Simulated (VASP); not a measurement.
A run of VASP 6.6.1 is set up as follows.

File INCAR:

```
SYSTEM = Sn2Ir
PREC = Accurate ; ENCUT = 520
EDIFF = 1E-7 ; ISMEAR = 0
SIGMA = 0.1 ; LREAL = .FALSE.
LASPH = .TRUE. ; NELM = 80
ALGO = Normal ; ISIF = 2
LWAVE = .FALSE. ; LCHARG = .FALSE.
GGA = PS ; IVDW = 12
NBANDS = 26
```

Contents of KPOINTS:

```
regular mesh
0
G
  6 6 6
  0 0 0
```

POSCAR

```
Sn2Ir
1.0
    0.0000000000      3.1690000000      3.1690000000
    3.1690000000      0.0000000000      3.1690000000
    3.1690000000      3.1690000000      0.0000000000
Sn Ir
2 1
Direct
    0.2500000000      0.2500000000      0.2500000000
    0.7500000000      0.7500000000      0.7500000000
    0.0000000000      0.0000000000      0.0000000000
```

Potentials or basis: VASP PAW PBE potentials, release 64 (Sn_d, Ir).

Command:

```sh
$ cat potpaw_PBE.64/Sn_d/POTCAR potpaw_PBE.64/Ir/POTCAR > POTCAR
$ mpirun -np 1 vasp_std > vasp.out
```

(1) Predict the pressure.

(2) Estimate the band gap on the k mesh.

Answers

(1) -3.3 GPa.

(2) none (metal or under the smearing width).

Caveat: the PAW data sets were made with another functional, which shifts forces and pressure a little; pairwise dispersion overbinds metals, which lowers pressure and volume.

Time and hardware: the PBEsol+D3(BJ) single point behind this (3 atoms in its input) took 14 s of wall time on one MPI rank of Intel Xeon 6975P-C (Granite Rapids). The host was shared, so the time is rough.
